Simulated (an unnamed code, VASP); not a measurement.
## YSb in two plane-wave programs

One calculation is typed for both programs; each brings its own data sets and cutoff. How far apart do they land? The cell is taken from a series of VASP runs on this material, whose earlier steps may have relaxed, scaled or displaced it; both programs get it as it stands.

Program: the unnamed code. Level of theory: plane waves, with VASP 6.6.1 beside it; band structure at LDA, band structure at LDA, spin-orbit coupling and band structure at r2SCAN, spin-orbit coupling. Results are calculated unless marked as measured.

## Step 1: Set-up

It takes space group Fm-3m (No. 225, cubic). Conventional cell: a = 6.063 Å, b = 6.063 Å, c = 6.063 Å, α = 90.00°, β = 90.00°, γ = 90.00°. Nearest to Sb lie 6 Y at 3.03 Å. Nearest to Y lie 6 Sb at 3.03 Å. Farther neighbours are not listed.

Structure file:

```cif
data_structure
_symmetry_space_group_name_H-M 'Fm-3m'
_symmetry_Int_Tables_number 225
_cell_length_a 6.0627
_cell_length_b 6.0627
_cell_length_c 6.0627
_cell_angle_alpha 90.000
_cell_angle_beta 90.000
_cell_angle_gamma 90.000
_cell_volume 222.84
loop_
_atom_site_label
_atom_site_type_symbol
_atom_site_symmetry_multiplicity
_atom_site_Wyckoff_symbol
_atom_site_fract_x
_atom_site_fract_y
_atom_site_fract_z
_atom_site_occupancy
Sb1 Sb 4 a 0.00000 0.00000 0.00000 1
Y1 Y 4 b 0.50000 0.00000 0.00000 1
```

## Step 2: unnamed code: band structure, LDA

The unnamed code runs on its default PAW (the set named soft_2) files.

With cell and atoms fixed, the geometry can't cause a difference; cores, projectors, grids and the points listed under the comparison can.

Contents of input.yaml:

```yaml
crystal:
  lattice:
    - [0.0, 3.0313417579, 3.0313417579]
    - [3.0313417579, 0.0, 3.0313417579]
    - [3.0313417579, 3.0313417579, 0.0]
  atoms:
    - { symbol: Sb, position: [0.0, 0.0, 0.0] }
    - { symbol: "Y", position: [0.5, 0.5, 0.5] }
hamiltonian:
  xc: lda
  pseudopotentials: { kind: paw }
kpoints:
  mp_grid: { grid: [6, 6, 6] }
  band_path:
    path:
      - [0.0, 0.0, 0.0]
      - [0.16667, 0.0, 0.16667]
      - [0.33333, 0.0, 0.33333]
      - [0.5, 0.0, 0.5]
      - [0.5, 0.08333, 0.58333]
      - [0.5, 0.19444, 0.69444]
      - [0.5, 0.25, 0.75]
      - [0.45833, 0.29167, 0.75]
      - [0.40278, 0.34722, 0.75]
      - [0.375, 0.375, 0.75]
      - [0.20833, 0.20833, 0.41667]
      - [0.08333, 0.08333, 0.16667]
      - [0.0, 0.0, 0.0]
      - [0.22222, 0.22222, 0.22222]
      - [0.38889, 0.38889, 0.38889]
      - [0.51389, 0.47222, 0.51389]
      - [0.55556, 0.38889, 0.55556]
      - [0.61111, 0.27778, 0.61111]
      - [0.61111, 0.25, 0.63889]
      - [0.56944, 0.25, 0.68056]
      - [0.51389, 0.25, 0.73611]
      - [0.5, 0.27778, 0.72222]
      - [0.5, 0.38889, 0.61111]
      - [0.5, 0.47222, 0.52778]
      - [0.48611, 0.48611, 0.52778]
      - [0.43056, 0.43056, 0.63889]
      - [0.38889, 0.38889, 0.72222]
      - [0.59722, 0.19444, 0.59722]
      - [0.55556, 0.11111, 0.55556]
      - [0.5, 0.0, 0.5]
    npoints: 1
scf:
  occupations: { method: gaussian, width: 0.03 }
  n_extra_bands: 7
output:
  forces: true
  stress: true
  eigenvalues: true
```

The run is started by

```console
> dft run input.yaml --threads 2 --pin off --max-ram 4608MiB --backend cpu --events-out ev --progress --plain --runs-dir out
```

Numbers of over 12 decimals in the logs are rounded to 6 here.

Log:

```text
scf.n_extra_bands = 7 over 13 filled bands (N_el = 26.0): the run solves 20 bands
Engine: dft, x86_64-unknown-linux-gnu
Pseudopotentials: kind: paw
Pseudopotential: Sb, paw, valence charge 15, recommended cutoff 420 eV (normal), Sb.paw
Pseudopotential: Y, paw, valence charge 11, recommended cutoff 420 eV (normal), Y.paw
Functional definition: SPW92
  exchange = slater_x
  correlation = pw_c
Crystal: 2 atoms, lattice volume = 55.710 Å³
Basis set: ecut = 420 eV, 1067 PW (Γ)
Bands: 20, of which v1, the nominal top of the filled ones, is band 13 counted from 1 (12 counted from 0)
Symmetry: 48 space group operations
Space group: Fm-3m (ITA 225), of the structure as read, at distance tolerance 3.8e-5 Å
k-points: 16 of 216
Non-local potential: Sb, projectors of the file, l = 0: 2, l = 1: 2, l = 2: 2, l = 3: 2
Non-local potential: Y, projectors of the file, l = 0: 3, l = 1: 2, l = 2: 2, l = 3: 1
PAW form: soft (Blöchl's): semilocal exchange-correlation on the pseudo side does not see the compensation charge
PAW frozen core: Sb, regenerated for the run's functional, and the local potential with it (the file was generated under x = pbe(κ = 0.804, μ = 0.219515), c = pbe(β = 0.066725))
PAW frozen core: Y, regenerated for the run's functional, and the local potential with it (the file was generated under x = pbe(κ = 0.804, μ = 0.219515), c = pbe(β = 0.066725))
PAW one-centre angular grid: Sb, 590 points (default); XC on 64 Gauss nodes
PAW one-centre angular grid: Y, 590 points (default); XC on 64 Gauss nodes
Initial density: superposition of atomic densities (neutral atoms: chi_scale 0, normalization atom), corrected by the library's trained network
Initial wavefunctions: pseudopotential atomic-orbital guess
Functional: x = slater, c = lda
SCF iter   1: F=—  HF=-10083.859761 eV  |F-HF|=—  |Δ(HF+E_count)|=         —  Δρ=5.75e-3  dr2=7.04e-3  ethr=1.77e-3  ⟨swp⟩=6.0  Hψ=1658  notcnv=0
preconditioner: auto → none  [insulator: Δε(μ)=0.770 eV  Ē_g=8.195 eV  σ=0.030 eV  W_gap=0.61  n_scr=14 (ndim 8)  ℏωp=14.1 eV  f_vac=0.000  D(μ)=2.78/eV (n_scr^D=26)  ε∞_Penn≈3.9]
SCF iter   2: F=—  HF=-10083.856696 eV  |F-HF|=—  |Δ(HF+E_count)|=   3.07e-3  Δρ=2.63e-3  dr2=1.35e-3  ethr=2.71e-5  ⟨swp⟩=1.8  Hψ=501  notcnv=0  defer=5
SCF iter   3: F=—  HF=-10083.856414 eV  |F-HF|=—  |Δ(HF+E_count)|=   2.82e-4  Δρ=3.04e-4  dr2=4.09e-5  ethr=5.18e-6  ⟨swp⟩=2.0  Hψ=406  notcnv=0  defer=5
SCF iter   4: F=—  HF=-10083.856395 eV  |F-HF|=—  |Δ(HF+E_count)|=   1.89e-5  Δρ=6.43e-5  dr2=1.75e-6  ethr=1.57e-7  ⟨swp⟩=2.0  Hψ=485  notcnv=0  defer=5
SCF iter   5: F=—  HF=-10083.856396 eV  |F-HF|=—  |Δ(HF+E_count)|=   2.79e-7  Δρ=3.82e-5  dr2=7.67e-7  ethr=6.72e-9  ⟨swp⟩=1.5  Hψ=400  notcnv=0  defer=5
SCF iter   6: F=—  HF=-10083.856395 eV  |F-HF|=—  |Δ(HF+E_count)|=   2.50e-7  Δρ=1.55e-5  dr2=1.31e-7  ethr=2.95e-9  ⟨swp⟩=2.2  Hψ=481  notcnv=0  defer=5
SCF iter   7: F=-10083.856395 eV  HF=-10083.856395 eV  |F-HF|=7.38e-9  |Δ(HF+E_count)|=   5.94e-8  Δρ=3.51e-6  dr2=6.85e-9  ethr=3.85e-10  ⟨swp⟩=8.4  Hψ=1180  notcnv=0
SCF 1 converged in 7 iterations: F = -10083.856395 eV  dr2 = 6.85e-9
  greatest PAW one-centre occupation: 0.998 electrons in one spin orbital (limit 2), on the Sb atom at site 0 (counted from 0), in its partial waves of l = 2
NSCF: frozen V_eff on 30 k-points
SCF converged after 7 iterations
Free energy (F): -10083.856395 eV
Harris-Foulkes:  -10083.856395 eV  (|F-HF|=7.38e-9)
Internal energy: -10083.855326 eV  (E = F + TS)
E sigma→0 (E₀):  -10083.855861 eV
Entropy (-TS):   -0.001069 eV (-0.535 meV/atom)
Fermi energy:    10.311814 eV
--- Per-component energies (eV) ---
  E_band       = -256.041557
  E_kinetic    = 517.181261
  E_local      = -2155.143053  (includes V_loc(G=0)·N_el)
  E_nonlocal   = 421.369749
  E_hartree    = 907.021471
  E_xc         = -311.446540
  E_vxc        = -298.368479  (∫ρ·V_xc dr)
  E_paw        = -7152.758427  (= ΣΔE_a)
  E_vpaw       = -555.127694  (= ΣTr[D̂ρ^β])
  E_aug_tail   = -0.000001  (compensation charges beyond the density's cutoff)
  E_ewald      = -2310.968196
  E_core_change = 0.888409  (= ΣΔE_core)
  E_smearing   = -0.001069  (= −TS)
  E_closure    = -0.000000  (closes the sum)
  Σ components = -10083.856395   (vs F -10083.856395, Δ=0.00e0)
--- Forces (eV/Å), atoms counted from 1 ---
  atom   1  Sb    -0.00000000    -0.00000000    -0.00000000
  atom   2  Y      0.00000000    -0.00000000    -0.00000000
  max |Σ_I F_I| component: 3.33e-29 eV/Å
--- Stress (GPa, compression-positive) ---
       -0.153977       0.000000      -0.000000
        0.000000      -0.153977       0.000000
       -0.000000      -0.000000      -0.153977
  P = ⅓ Tr σ = -0.1540 GPa (-1.540 kbar)
--- Band table (eV; the first three rows and the last of 16) ---
  k-point 0: bands = [... 9 lower, 0.4074, 11.3820, 11.3820, 11.3820, 11.6026, 11.6026, 11.6026, 12.3228, ... 3 higher]
  k-point 1: bands = [... 9 lower, 0.7195, 9.3018, 10.0527, 10.0527, 12.0260, 12.0260, 12.2452, 14.0299, ... 3 higher]
  k-point 2: bands = [... 9 lower, 1.4926, 7.1575, 9.0164, 9.0164, 12.7399, 12.8785, 12.8785, 15.8818, ... 3 higher]
  k-point 15: bands = [... 9 lower, 1.8130, 7.8011, 8.5067, 8.5478, 11.9257, 13.4838, 13.7353, 14.2620, ... 3 higher]
```

The job ended after 1 s (2 threads of Intel Xeon Platinum 8375C at 2.90GHz (Ice Lake), shared host; peak memory 0.37 GiB; 1.8 s of CPU time).

Reading the cycles: dr2 is the Hartree energy of the density residual (eV), the measure of convergence; HF is the Harris–Foulkes estimate of the energy, which meets the free energy F at convergence.

## Step 3: VASP: band structure, LDA

The same cell, functional (in two slightly different forms), mesh and smearing now go to VASP, with its own data sets and cutoff.

Lines of VASP's logs that name or quote its potential files are left out.

Contents of INCAR:

```
SYSTEM = YSb
PREC = Accurate
ENCUT = 350
EDIFF = 1E-06
NELM = 100
ISMEAR = 0
SIGMA = 0.03
LREAL = .FALSE.
ALGO = Normal
GGA = CA
NBANDS = 20
LORBIT = 11
LWAVE = .FALSE.
LCHARG = .FALSE.
KPAR = 4
LASPH = .TRUE.
```

Contents of POSCAR:

```
YSb
1.0
    0.0000000000      3.0313417579      3.0313417579
    3.0313417579      0.0000000000      3.0313417579
    3.0313417579      3.0313417579      0.0000000000
Sb Y
1 1
Direct
    0.0000000000      0.0000000000      0.0000000000
    0.5000000000      0.5000000000      0.5000000000
```

Contents of KPOINTS:

```
Automatic mesh
0
Gamma
6 6 6
0 0 0
```

Contents of KPOINTS_OPT:

```
Line mode
10
Line-mode
Reciprocal
  0.00000000   0.00000000   0.00000000 GAMMA
  0.50000000   0.00000000   0.50000000 X

  0.50000000   0.00000000   0.50000000 X
  0.50000000   0.25000000   0.75000000 W

  0.50000000   0.25000000   0.75000000 W
  0.37500000   0.37500000   0.75000000 K

  0.37500000   0.37500000   0.75000000 K
  0.00000000   0.00000000   0.00000000 GAMMA

  0.00000000   0.00000000   0.00000000 GAMMA
  0.50000000   0.50000000   0.50000000 L

  0.50000000   0.50000000   0.50000000 L
  0.62500000   0.25000000   0.62500000 U

  0.62500000   0.25000000   0.62500000 U
  0.50000000   0.25000000   0.75000000 W

  0.50000000   0.25000000   0.75000000 W
  0.50000000   0.50000000   0.50000000 L

  0.50000000   0.50000000   0.50000000 L
  0.37500000   0.37500000   0.75000000 K

  0.62500000   0.25000000   0.62500000 U
  0.50000000   0.00000000   0.50000000 X
```

The projector-augmented-wave data sets are Sb and Y_sv (LDA family, release 64).

The run is started by

```console
> mpirun -np 4 vasp_std
```

Log:

```text
[banner, memory and clock lines left out]
running    4 mpi-ranks, on    1 nodes
 distrk:  each k-point on    1 cores,    4 groups
 distr:  one band on    1 cores,    1 groups

 POSCAR found type information on POSCAR SbY
 POSCAR found :  2 types and       2 ions
 LDA part: xc-table for (Slater(with rela. corr.)+CA(PZ))
 , standard interpolation
 POSCAR, INCAR and KPOINTS ok, starting setup
 FFT: planning ... GRIDC
 FFT: planning ... GRID_SOFT
 FFT: planning ... GRID
 WAVECAR not read
 entering main loop
       N       E                     dE             d eps       ncg     rms          rms(c)
DAV:   1     0.460741353722E+02    0.46074E+02   -0.52313E+03   648   0.520E+02
DAV:   2    -0.115437027290E+02   -0.57618E+02   -0.54962E+02   848   0.148E+02
DAV:   3    -0.149173077870E+02   -0.33736E+01   -0.33222E+01   920   0.253E+01
DAV:   4    -0.150019408324E+02   -0.84633E-01   -0.84499E-01   784   0.381E+00
DAV:   5    -0.150038092453E+02   -0.18684E-02   -0.18683E-02   780   0.528E-01    0.279E+01
DAV:   6    -0.143004763281E+02    0.70333E+00   -0.37333E-01   676   0.400E+00    0.197E+01
DAV:   7    -0.142637518579E+02    0.36724E-01   -0.29585E-01   828   0.335E+00    0.323E+00
DAV:   8    -0.142251707476E+02    0.38581E-01   -0.10883E-01   668   0.216E+00    0.706E-01
DAV:   9    -0.142225346806E+02    0.26361E-02   -0.96514E-03   716   0.592E-01    0.284E-01
DAV:  10    -0.142223441418E+02    0.19054E-03   -0.63326E-04   796   0.126E-01    0.447E-01
DAV:  11    -0.142221062577E+02    0.23788E-03   -0.14418E-04   688   0.921E-02    0.177E-01
DAV:  12    -0.142220832749E+02    0.22983E-04   -0.75004E-05   744   0.514E-02    0.140E-01
DAV:  13    -0.142220806151E+02    0.26598E-05   -0.69833E-06   740   0.133E-02    0.133E-01
DAV:  14    -0.142220808233E+02   -0.20826E-06   -0.22439E-07   412   0.288E-03
   1 F= -.14222081E+02 E0= -.14221602E+02  d E =-.958429E-03
 Start KPOINTS_OPT (optional k-point list driver)
k-point batch [1-16\100]
       N       E                     dE             ncg
DAV:   1    -0.156901792034E+04   -0.65395E+04      656
DAV:   2    -0.247548144619E+04   -0.90646E+03      876
DAV:   3    -0.252499992576E+04   -0.49518E+02      924
DAV:   4    -0.252619669427E+04   -0.11968E+01      820
DAV:   5    -0.252621619372E+04   -0.19499E-01      800
DAV:   6    -0.252621679011E+04   -0.59639E-03      840
DAV:   7    -0.252621681280E+04   -0.22691E-04      764
DAV:   8    -0.252621681415E+04   -0.13489E-05      632
DAV:   9    -0.252621681420E+04   -0.50400E-07      468
[...]
k-point batch [97-100\100]
       N       E                     dE             ncg
DAV:   1     0.470706366957E+04   -0.21636E+04      176
DAV:   2     0.450082735850E+04   -0.20624E+03      224
DAV:   3     0.448859495553E+04   -0.12232E+02      240
DAV:   4     0.448842195260E+04   -0.17300E+00      188
DAV:   5     0.448841778378E+04   -0.41688E-02      204
DAV:   6     0.448841756606E+04   -0.21772E-03      208
DAV:   7     0.448841756177E+04   -0.42820E-05      216
DAV:   8     0.448841756164E+04   -0.13824E-06      156
```

From OUTCAR (step 3):

```text
ion  position               nearest neighbor table
   1  0.000  0.000  0.000-   2 3.03   2 3.03   2 3.03   2 3.03   2 3.03   2 3.03
   2  0.500  0.500  0.500-   1 3.03   1 3.03   1 3.03   1 3.03   1 3.03   1 3.03

  LATTYP: Found a face centered cubic cell.
 ALAT       =     6.0626835158

 Subroutine GETGRP returns: Found 48 space group operations
 (whereof 48 operations were pure point group operations)

The static configuration has the point symmetry O_h .

 Found     16 irreducible k-points:

   k-points           NKPTS =     16   k-points in BZ     NKDIM =     16   number of bands    NBANDS=     20

   dimension x,y,z NGX =    28 NGY =   28 NGZ =   28
   dimension x,y,z NGXF=    56 NGYF=   56 NGZF=   56

   ENCUT  =  350.0 eV  25.72 Ry    5.07 a.u.   6.54  6.54  6.54*2*pi/ulx,y,z

   NELECT =      16.0000    total number of electrons

 k-points in reciprocal lattice and weights: Automatic mesh
   0.00000000  0.00000000  0.00000000       0.005
   0.16666667  0.00000000  0.00000000       0.037
   0.33333333  0.00000000  0.00000000       0.037
   0.50000000  0.00000000  0.00000000       0.019
   0.16666667  0.16666667  0.00000000       0.028
   0.33333333  0.16666667  0.00000000       0.111
   0.50000000  0.16666667  0.00000000       0.111
  -0.33333333  0.16666667  0.00000000       0.111
  -0.16666667  0.16666667  0.00000000       0.056
[...]
-0.33333333  0.33333333  0.16666667       0.111
  -0.33333333  0.50000000  0.16666667       0.056

 average (electrostatic) potential at core
       1 -86.9906       2 -35.0746

 E-fermi :   5.2495

 k-point     1 :       0.0000    0.0000    0.0000
  band No.  band energies     occupation
      1     -36.9385      2.00000
      2     -17.0461      2.00000
      3     -17.0461      2.00000
      4     -17.0461      2.00000
      5      -4.6230      2.00000
      6       6.3346      0.00000
      7       6.3346      0.00000
      8       6.3346      0.00000
      9       6.5212      0.00000
     10       6.5212      0.00000
    ...

 k-point     2 :       0.1667    0.0000    0.0000
  band No.  band energies     occupation
    ...
      4     -17.0472      2.00000
      5      -4.3071      2.00000
      6       4.2441      2.00000
      7       4.9892      2.00000
      8       4.9892      2.00000
      9       6.9448      0.00000
     10       6.9448      0.00000
     11       7.1768      0.00000
     12       8.9598      0.00000
     13       8.9598      0.00000
    ...

 k-point     3 :       0.3333    0.0000    0.0000
  band No.  band energies     occupation
    ...
      4     -17.0496      2.00000
      5      -3.5227      2.00000
      6       2.0932      2.00000
      7       3.9497      2.00000
      8       3.9497      2.00000
      9       7.6691      0.00000
     10       7.7956      0.00000
     11       7.7956      0.00000
     12      10.8123      0.00000
     13      11.1799      0.00000
    ...

  Total        0.0404898      0.0404898      0.0404898      0.0000000      0.0000000     -0.0000000
  in kB        1.1644517      1.1644517      1.1644517      0.0000000      0.0000000     -0.0000000
  external PRESSURE =       1.1644517 kB  Pullay stress =       0.0000000 kB

  energy-cutoff  :      350.00
  volume of cell :       55.71
      direct lattice vectors                 reciprocal lattice vectors
     0.000000000  3.031341758  3.031341758    -0.164943461  0.164943461  0.164943461
     3.031341758  0.000000000  3.031341758     0.164943461 -0.164943461  0.164943461
     3.031341758  3.031341758  0.000000000     0.164943461  0.164943461 -0.164943461

 POSITION                                       TOTAL-FORCE (eV/Angst)
 -----------------------------------------------------------------------------------
      0.00000      0.00000      0.00000         0.000000     -0.000000     -0.000000
      3.03134      3.03134      3.03134         0.000000      0.000000      0.000000
 -----------------------------------------------------------------------------------
    total drift:                                0.000000      0.000000      0.000000

  FREE ENERGIE OF THE ION-ELECTRON SYSTEM (eV)
  ---------------------------------------------------
  free  energy   TOTEN  =       -14.2220808233 eV

  energy  without entropy=      -14.2211223943  energy(sigma->0) =      -14.22160161

 total charge
# of ion       s       p       d       f       tot
--------------------------------------------------
    1        1.127   1.482   0.017   0.000   2.625
    2        2.177   6.340   1.028   0.030   9.575
--------------------------------------------------
tot          3.303   7.821   1.045   0.030  12.200

[... 3 further parts left out ...]
```

The k-mesh is coarse for a metal.

The run ends at a pressure of 0.12 GPa.

## Step 4: Differences

Known differences besides the potentials themselves: the two LDA forms differ slightly; the data sets hold 26 valence electrons in the unnamed code (default PAW (the set named soft_2) files) and 16 in VASP; the cutoff is 420 eV in the unnamed code and 350 eV in VASP; VASP's log shows a relativistic correction to its local exchange, the unnamed code's none. Total energies have different zeros and are not compared.

Both answers:

| quantity | unnamed code | VASP | difference |
| --- | --- | --- | --- |
| pressure (GPa) | -0.15 | 0.12 | -0.27 |

Levels from 3 eV below to 2 eV above the Fermi level differ by 9 meV r.m.s. and 20 meV at most; each VASP level is matched to the nearest of the unnamed code, which flatters the figure a little.

[end of part 1 of 2]

[Lines on the potential files, build, host, timing and source positions are cut from VASP's logs without a mark.]

[Logs are printed without paths, hosts, clocks, repeated set-up lines and the standing remarks that a program may print on its own settings, such as how far it seeks lower states.]

[Hosts, paths, dates, database ids (printed as entryN), source tags and the programs' standing remarks are cut or masked in the printed files.]
